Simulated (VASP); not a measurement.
# HgF2 (Fm-3m) in VASP: notebook

The runs below take HgF2 through single point, relaxation of cell and atoms, with PBE+D3(BJ).

Everything below comes from runs of VASP 6.6.1. Logs are shortened: lines on timing, memory, paths and dates and some standing lists are left out, and cuts for length are marked.

## Step 1: Starting point

The structure is cubic, space group Fm-3m (No. 225). The conventional cell has a = 5.607 Å, b = 5.607 Å, c = 5.607 Å, α = 90.00°, β = 90.00°, γ = 90.00°. Hg (site symmetry m-3m) has 8 F at 2.43 Å as nearest neighbours. F (site symmetry -43m) is surrounded by 4 Hg at 2.43 Å.

The cell comes from a database or a generator and needn't be the stable form of this composition.

## Step 2: Single point, PBE+D3(BJ)

The input, INCAR:

```
ALGO = Normal
EDIFF = 1E-7
ENCUT = 520
GGA = PE
ISIF = 2
ISMEAR = 0
IVDW = 12
LASPH = True
LCHARG = False
LREAL = False
LWAVE = False
NBANDS = 20
NELM = 100
PREC = Accurate
SIGMA = 0.02
```

The input, KPOINTS:

```
k-points
0
Gamma
  8 8 8
```

The input, POSCAR:

```
HgF2
1.0
    0.0000000000      2.8036375084      2.8036375084
    2.8036375084      0.0000000000      2.8036375084
    2.8036375084      2.8036375084      0.0000000000
Hg F
1 2
Direct
    0.0000000000      0.0000000000      0.0000000000
    0.7500000000      0.7500000000      0.7500000000
    0.2500000000      0.2500000000      0.2500000000
```

Potentials or basis: VASP PAW PBE potentials, release 64 (Hg, F).

Started as:

```console
> cat potpaw_PBE.64/Hg/POTCAR potpaw_PBE.64/F/POTCAR > POTCAR
> mpirun -np 1 vasp_std > vasp.out
```

OUTCAR:

```text
EDIFF = 1E-7
   ENCUT = 520
   GGA = PE
   ISIF = 2
   ISMEAR = 0
   IVDW = 12
   LASPH = True
   LREAL = False
   NELM = 100
   PREC = Accurate
 IVDW          = 12

 ion  position               nearest neighbor table
   1  0.000  0.000  0.000-   2 2.43   2 2.43   2 2.43   2 2.43   3 2.43   3 2.43   3 2.43   3 2.43

   2  0.750  0.750  0.750-   1 2.43   1 2.43   1 2.43   1 2.43
   3  0.250  0.250  0.250-   1 2.43   1 2.43   1 2.43   1 2.43

  LATTYP: Found a face centered cubic cell.
 ALAT       =     5.6072750168

  Lattice vectors:

 A1 = (   0.0000000000,   2.8036375084,   2.8036375084)
 A2 = (   2.8036375084,   0.0000000000,   2.8036375084)
 A3 = (   2.8036375084,   2.8036375084,   0.0000000000)

Analysis of symmetry for initial positions (statically):
=====================================================================
 Subroutine PRICEL returns:
 Original cell was already a primitive cell.

 Routine SETGRP: Setting up the symmetry group for a
 face centered cubic supercell.

 Subroutine GETGRP returns: Found 48 space group operations
 (whereof 48 operations were pure point group operations)
 out of a pool of 48 trial point group operations.

The static configuration has the point symmetry O_h .

Analysis of symmetry for dynamics (positions and initial velocities):
=====================================================================
 Subroutine PRICEL returns:
 Original cell was already a primitive cell.

 Routine SETGRP: Setting up the symmetry group for a
 face centered cubic supercell.

 Subroutine GETGRP returns: Found 48 space group operations
 (whereof 48 operations were pure point group operations)
 out of a pool of 48 trial point group operations.

The dynamic configuration has the point symmetry O_h .

 Subroutine INISYM returns: Found 48 space group operations
 (whereof 48 operations are pure point group operations),
 and found     1 'primitive' translations

----------------------------------------------------------------------------------------

                                     Primitive cell

  volume of cell :      44.0753

  direct lattice vectors                    reciprocal lattice vectors
     0.000000000  2.803637508  2.803637508    -0.178339746  0.178339746  0.178339746
     2.803637508  0.000000000  2.803637508     0.178339746 -0.178339746  0.178339746
     2.803637508  2.803637508  0.000000000     0.178339746  0.178339746 -0.178339746

  length of vectors
     3.964942188  3.964942188  3.964942188     0.308893500  0.308893500  0.308893500

  position of ions in fractional coordinates (direct lattice)
     0.000000000  0.000000000  0.000000000
     0.750000000  0.750000000  0.750000000
     0.250000000  0.250000000  0.250000000

  ion indices of the primitive-cell ions
   primitive index   ion index
                 1           1
                 2           2
                 3           3

----------------------------------------------------------------------------------------

 KPOINTS: k-points

Automatic generation of k-mesh.
 Grid dimensions read from file:
 generate k-points for:    8    8    8

 Generating k-lattice:

  Cartesian coordinates                     Fractional coordinates (reciprocal lattice)
    -0.022292468  0.022292468  0.022292468     0.125000000  0.000000000  0.000000000
     0.022292468 -0.022292468  0.022292468     0.000000000  0.125000000  0.000000000
     0.022292468  0.022292468 -0.022292468     0.000000000  0.000000000  0.125000000

  Length of vectors
     0.038611688  0.038611688  0.038611688

  Shift w.r.t. Gamma in fractional coordinates (k-lattice)
     0.000000000  0.000000000  0.000000000

 Subroutine IBZKPT returns following result:
 ===========================================

 Found     29 irreducible k-points:

 Following reciprocal coordinates:
            Coordinates               Weight
  0.000000  0.000000  0.000000      1.000000
  0.125000  0.000000  0.000000      8.000000
  0.250000  0.000000  0.000000      8.000000
  0.375000  0.000000  0.000000      8.000000
  0.500000  0.000000  0.000000      4.000000
  0.125000  0.125000  0.000000      6.000000
[... 16 lines left out ...]
  0.500000  0.250000  0.125000     48.000000
 -0.375000  0.250000  0.125000     24.000000
 [... further k-points ...]
   k-points           NKPTS =     29   k-points in BZ     NKDIM =     29   number of bands    NBANDS=     20
   number of dos      NEDOS =    301   number of ions     NIONS =      3
   total plane-waves  NPLWV =  27000
   dimension x,y,z NGX =    30 NGY =   30 NGZ =   30
   dimension x,y,z NGXF=    60 NGYF=   60 NGZF=   60
   ions per type =               1   2
   NGX,Y,Z   is equivalent  to a cutoff of  12.58, 12.58, 12.58 a.u.
   NGXF,Y,Z  is equivalent  to a cutoff of  25.16, 25.16, 25.16 a.u.
 SYSTEM =  unknown system
   PREC   = accura    normal or accurate (medium, high low for compatibility)
   ISTART =      0    job   : 0-new  1-cont  2-samecut
   ICHARG =      2    charge: 1-file 2-atom 10-const
   ISPIN  =      1    spin polarized calculation?
   LNONCOLLINEAR =      F non collinear calculations
   LSORBIT =      F    spin-orbit coupling
   LASPH  =      T    aspherical Exc in radial PAW
   ENCUT  =  520.0 eV  38.22 Ry    6.18 a.u.   7.37  7.37  7.37*2*pi/ulx,y,z
   NELM   =    100;   NELMIN=  2; NELMDL= -5     # of ELM steps
   EDIFF  = 0.1E-06   stopping-criterion for ELM
   LREAL  =      F    real-space projection
   EDIFFG = 0.1E-05   stopping-criterion for IOM
   NSW    =      0    number of steps for IOM
   IBRION =     -1    ionic relax: 0-MD 1-quasi-New 2-CG
   NFREE  =      0    steps in history (QN), initial steepest desc. (CG)
   ISIF   =      2    stress and relaxation
   ISYM   =      2    0-nonsym 1-usesym 2-fastsym
   POTIM  = 0.5000    time-step for ionic-motion
   TEBEG  =    0.0;   TEEND  =   0.0 temperature during run
   PSTRESS=    0.0 pullay stress
   NELECT =      26.0000    total number of electrons
   NUPDOWN=      -1.0000    fix difference up-down
   EMIN   =  10.00;   EMAX   =-10.00  energy-range for DOS
   EFERMI =   0.00;   METHOD = LEGACY
   ISMEAR =     0;   SIGMA  =   0.02  broadening in eV -4-tet -1-fermi 0-gaus
   EFERMI_NEDOS =   21; number of points for ismear=-14 and -15
   IALGO  =     38    algorithm
   IMIX   =      4    mixing-type and parameters
     AMIX     =   0.40;   BMIX     =  1.00
     AMIX_MAG =   1.60;   BMIX_MAG =  1.00
  volume/ion in A,a.u.               =      14.69        99.15
  Fermi-wavevector in a.u.,A,eV,Ry     =   1.372990  2.594575 25.648369  1.885102
  Thomas-Fermi vector in A             =   2.498547
   LORBIT       =      0    0 simple, 1 ext, 2 COOP (PROOUT), +10 PAW based schemes
   GGA     = PE    functional components
   LHFCALC =     F    Hartree Fock is set to
   AEXX    =    0.0000 exact exchange contribution
   IVDW    =    12    specifies the selected vdW correction
   LEPSILON=     F    determine dielectric tensor
   LRPA    =     F    only Hartree local field effects (RPA)
 non-spin polarized calculation
 Gauss-broadening in eV      SIGMA  =   0.02
  energy-cutoff  :      520.00
  volume of cell :       44.08
 maximum number of plane-waves:      1243
 NGX is ok and might be reduce to    30
   NGX = 15   NGY = 15   NGZ = 15

 number of electron      26.0000024 magnetization

 Free energy of the ion-electron system (eV)
  ---------------------------------------------------
  ext. energy  EPLUGINS =         0.00000000
  ---------------------------------------------------
  free energy    TOTEN  =        -7.96627041 eV

  energy without entropy =       -7.96627041  energy(sigma->0) =       -7.96627041

 E-fermi :  -1.1895     XC(G=0): -10.0242

 val. band max:       -1.3226433553   @ k =   0.0000   0.0000   0.0000
 cond. band min:      -0.4182919595   @ k =   0.0000   0.0000   0.0000
 fundamental gap:      0.9043513958
 Fermi energy:        -1.1894782029

 k-point     1 :       0.0000    0.0000    0.0000
  band No.  band energies     occupation
      1     -22.1454      2.00000
      2     -21.3117      2.00000
      3      -6.2174      2.00000
      4      -6.2174      2.00000
      5      -6.2174      2.00000
      6      -4.5343      2.00000
[... 12 lines left out ...]
     19      18.3613      0.00000
     20      18.3613      0.00000

 k-point     2 :       0.1250    0.0000    0.0000
  band No.  band energies     occupation
      1     -22.1054      2.00000
      2     -21.3435      2.00000
      3      -6.1508      2.00000
      4      -6.1508      2.00000
      5      -6.0439      2.00000
      6      -4.5715      2.00000
[... 12 lines left out ...]
     19      17.7683      0.00000
     20      17.7683      0.00000

 k-point     3 :       0.2500    0.0000    0.0000
  band No.  band energies     occupation
      1     -21.9988      2.00000
      2     -21.4313      2.00000
      3      -5.9923      2.00000
      4      -5.9923      2.00000
      5      -5.5577      2.00000
      6      -4.6139      2.00000
[... 12 lines left out ...]
     19      16.9684      0.00000
     20      16.9684      0.00000

 k-point     4 :       0.3750    0.0000    0.0000
  band No.  band energies     occupation
      1     -21.8562      2.00000
      2     -21.5530      2.00000
      3      -5.8517      2.00000
      4      -5.8517      2.00000
      5      -4.8605      2.00000
      6      -4.5422      2.00000
[... 429 lines left out ...]
 k-point    23 :       0.5000    0.2500    0.1250
  band No.  band energies     occupation
      1     -21.8105      2.00000
      2     -21.5811      2.00000
      3      -5.7542      2.00000
      4      -5.5995      2.00000
      5      -5.2362      2.00000
      6      -4.7053      2.00000
[... 12 lines left out ...]
     19      16.8939      0.00000
     20      19.3599      0.00000

 k-point    24 :      -0.3750    0.2500    0.1250
  band No.  band energies     occupation
      1     -21.7078      2.00000
      2     -21.6748      2.00000
      3      -5.7149      2.00000
      4      -5.5617      2.00000
      5      -5.1767      2.00000
      6      -4.6868      2.00000
[... 12 lines left out ...]
     19      16.7202      0.00000
     20      19.3857      0.00000

 [... further k-points ...]

------------------------ aborting loop because EDIFF is reached ----------------------------------------

 Edisp (eV)   -0.48168

 E8    (eV) :    -0.1863

  FORCE on cell =-STRESS in cart. coord.  units (eV):
  Direction    XX          YY          ZZ          XY          YZ          ZX
  --------------------------------------------------------------------------------------
  -------------------------------------------------------------------------------------
  Total       0.11019     0.11019     0.11019     0.00000    -0.00000     0.00000
  in kB       4.00552     4.00552     4.00552     0.00000    -0.00000     0.00000
  external pressure =        4.01 kB  Pullay stress =        0.00 kB

 VOLUME and BASIS-vectors are now :
 -----------------------------------------------------------------------------
  energy-cutoff  :      520.00
  volume of cell :       44.08
      direct lattice vectors                 reciprocal lattice vectors
     0.000000000  2.803637508  2.803637508    -0.178339746  0.178339746  0.178339746
     2.803637508  0.000000000  2.803637508     0.178339746 -0.178339746  0.178339746
     2.803637508  2.803637508  0.000000000     0.178339746  0.178339746 -0.178339746

 POSITION                                       TOTAL-FORCE (eV/Angst)
 -----------------------------------------------------------------------------------
      0.00000      0.00000      0.00000        -0.000000     -0.000000     -0.000000
      4.20546      4.20546      4.20546         0.000000      0.000000      0.000000
      1.40182      1.40182      1.40182        -0.000000     -0.000000     -0.000000
 -----------------------------------------------------------------------------------
    total drift:                                0.000000     -0.000000      0.000000

  FREE ENERGIE OF THE ION-ELECTRON SYSTEM (eV)
  ---------------------------------------------------
  free  energy   TOTEN  =        -8.4479525439 eV

  energy  without entropy=       -8.4479525439  energy(sigma->0) =       -8.44795254
```

Run time: 32 s. Hardware: 1 thread of Intel Xeon Platinum 8259CL at 2.50GHz (Skylake/Cascade Lake), shared host; peak memory 0.19 GiB.

Results:

* Free energy: -8.4480 eV
* Pressure: 0.4 GPa
* Band gap on the k mesh: 0.90 eV, direct
* Dispersion energy per atom: -0.161 eV

Levels at points of the mesh, in eV from the valence-band top:
| k point | band 10 | band 11 | band 12 | band 13 | band 14 | band 15 | band 16 | band 17 |
| --- | --- | --- | --- | --- | --- | --- | --- | --- |
| (0.00, 0.00, 0.00) | -1.28 | 0.00 | 0.00 | 0.00 | 0.90 | 11.78 | 11.78 | 11.78 |
| (0.50, 0.00, 0.00) | -2.00 | -2.00 | -0.08 | -0.08 | 4.49 | 8.28 | 13.19 | 13.19 |
| (0.50, 0.50, 0.00) | -2.57 | -0.89 | -0.14 | -0.14 | 5.09 | 8.62 | 11.73 | 12.87 |

Caveat: spin-orbit coupling is left out, which moves the levels of the heavy elements. PBE gaps usually lie below the measured ones, often by a third to a half.

## Step 3: Relaxation of cell and atoms, PBE+D3(BJ)

This run uses another cell than the first one, of 14.30 Å³/atom, 0.973 times its volume.

The input, INCAR:

```
PREC = Accurate ; ENCUT = 600
EDIFF = 1E-6 ; ISMEAR = 0
SIGMA = 0.02 ; LREAL = F
LASPH = T ; NELM = 100
ALGO = Fast ; ISIF = 3
LWAVE = F ; LCHARG = F
GGA = PE ; IVDW = 12
IBRION = 2 ; NSW = 100
EDIFFG = -0.01
```

The input, KPOINTS:

```
Automatic mesh
0
Gamma
  8 8 8
```

The input, POSCAR:

```
HgF2
1.0
    0.0000000000      2.7781808400      2.7781808400
    2.7781808400      0.0000000000      2.7781808400
    2.7781808400      2.7781808400      0.0000000000
Hg F
1 2
Direct
    0.0000000000      0.0000000000      0.0000000000
    0.7500000000      0.7500000000      0.7500000000
    0.2500000000      0.2500000000      0.2500000000
```

Potentials or basis: VASP PAW PBE potentials, release 64 (Hg, F).

Started as:

```console
> cat potpaw_PBE.64/Hg/POTCAR potpaw_PBE.64/F/POTCAR > POTCAR
> mpirun -np 1 vasp_std > vasp.out
```

Run time: 53 s. Hardware: 1 thread of Intel Xeon Platinum 8259CL at 2.50GHz (Skylake/Cascade Lake), shared host; peak memory 0.2 GiB.

Results (log left out):

```
Free energy                            : -8.4488 eV
Relaxed volume                         : 14.75 Å³/atom
Relaxed cell                           : a = 3.970 Å, b = 3.970 Å, c = 3.970 Å, α = 60.00°, β = 60.00°, γ = 60.00°
Space group after relaxing (to 0.05 Å) : Fm-3m (No. 225)
Energy gained by relaxing              : 4.3 meV/atom
Ionic steps                            : 3
Pressure after relaxing                : 0.0 GPa
Band gap on the k mesh                 : 0.91 eV, direct
Dispersion energy per atom             : -0.160 eV
```

Step by step:
| step | energy change (eV) | largest force (eV/Å) | pressure (GPa) | volume (Å³) |
| --- | --- | --- | --- | --- |
| 1 | 0.0000 | 0.0000 | 3.15 | 42.89 |
| 2 | -0.0119 | 0.0000 | -0.74 | 44.65 |
| 3 | -0.0129 | 0.0000 | -0.01 | 44.26 |

Final structure:
```
CELL_PARAMETERS angstrom
0.00000 2.80753 2.80753
2.80753 0.00000 2.80753
2.80753 2.80753 0.00000
ATOMIC_POSITIONS crystal
Hg 0.00000 0.00000 0.00000
F 0.75000 0.75000 0.75000
F 0.25000 0.25000 0.25000
```

Levels at points of the mesh, in eV from the valence-band top:
| k point | band 10 | band 11 | band 12 | band 13 | band 14 | band 15 | band 16 | band 17 |
| --- | --- | --- | --- | --- | --- | --- | --- | --- |
| (0.00, 0.00, 0.00) | -1.26 | 0.00 | 0.00 | 0.00 | 0.91 | 11.78 | 11.78 | 11.78 |
| (0.50, 0.00, 0.00) | -1.97 | -1.97 | -0.07 | -0.07 | 4.47 | 8.28 | 13.17 | 13.17 |
| (0.50, 0.50, 0.00) | -2.56 | -0.87 | -0.14 | -0.14 | 5.07 | 8.61 | 11.73 | 12.85 |

Caveat: spin-orbit coupling is left out, which moves the levels of the heavy elements. PBE gaps usually lie below the measured ones, often by a third to a half.

[end of part 1 of 2]
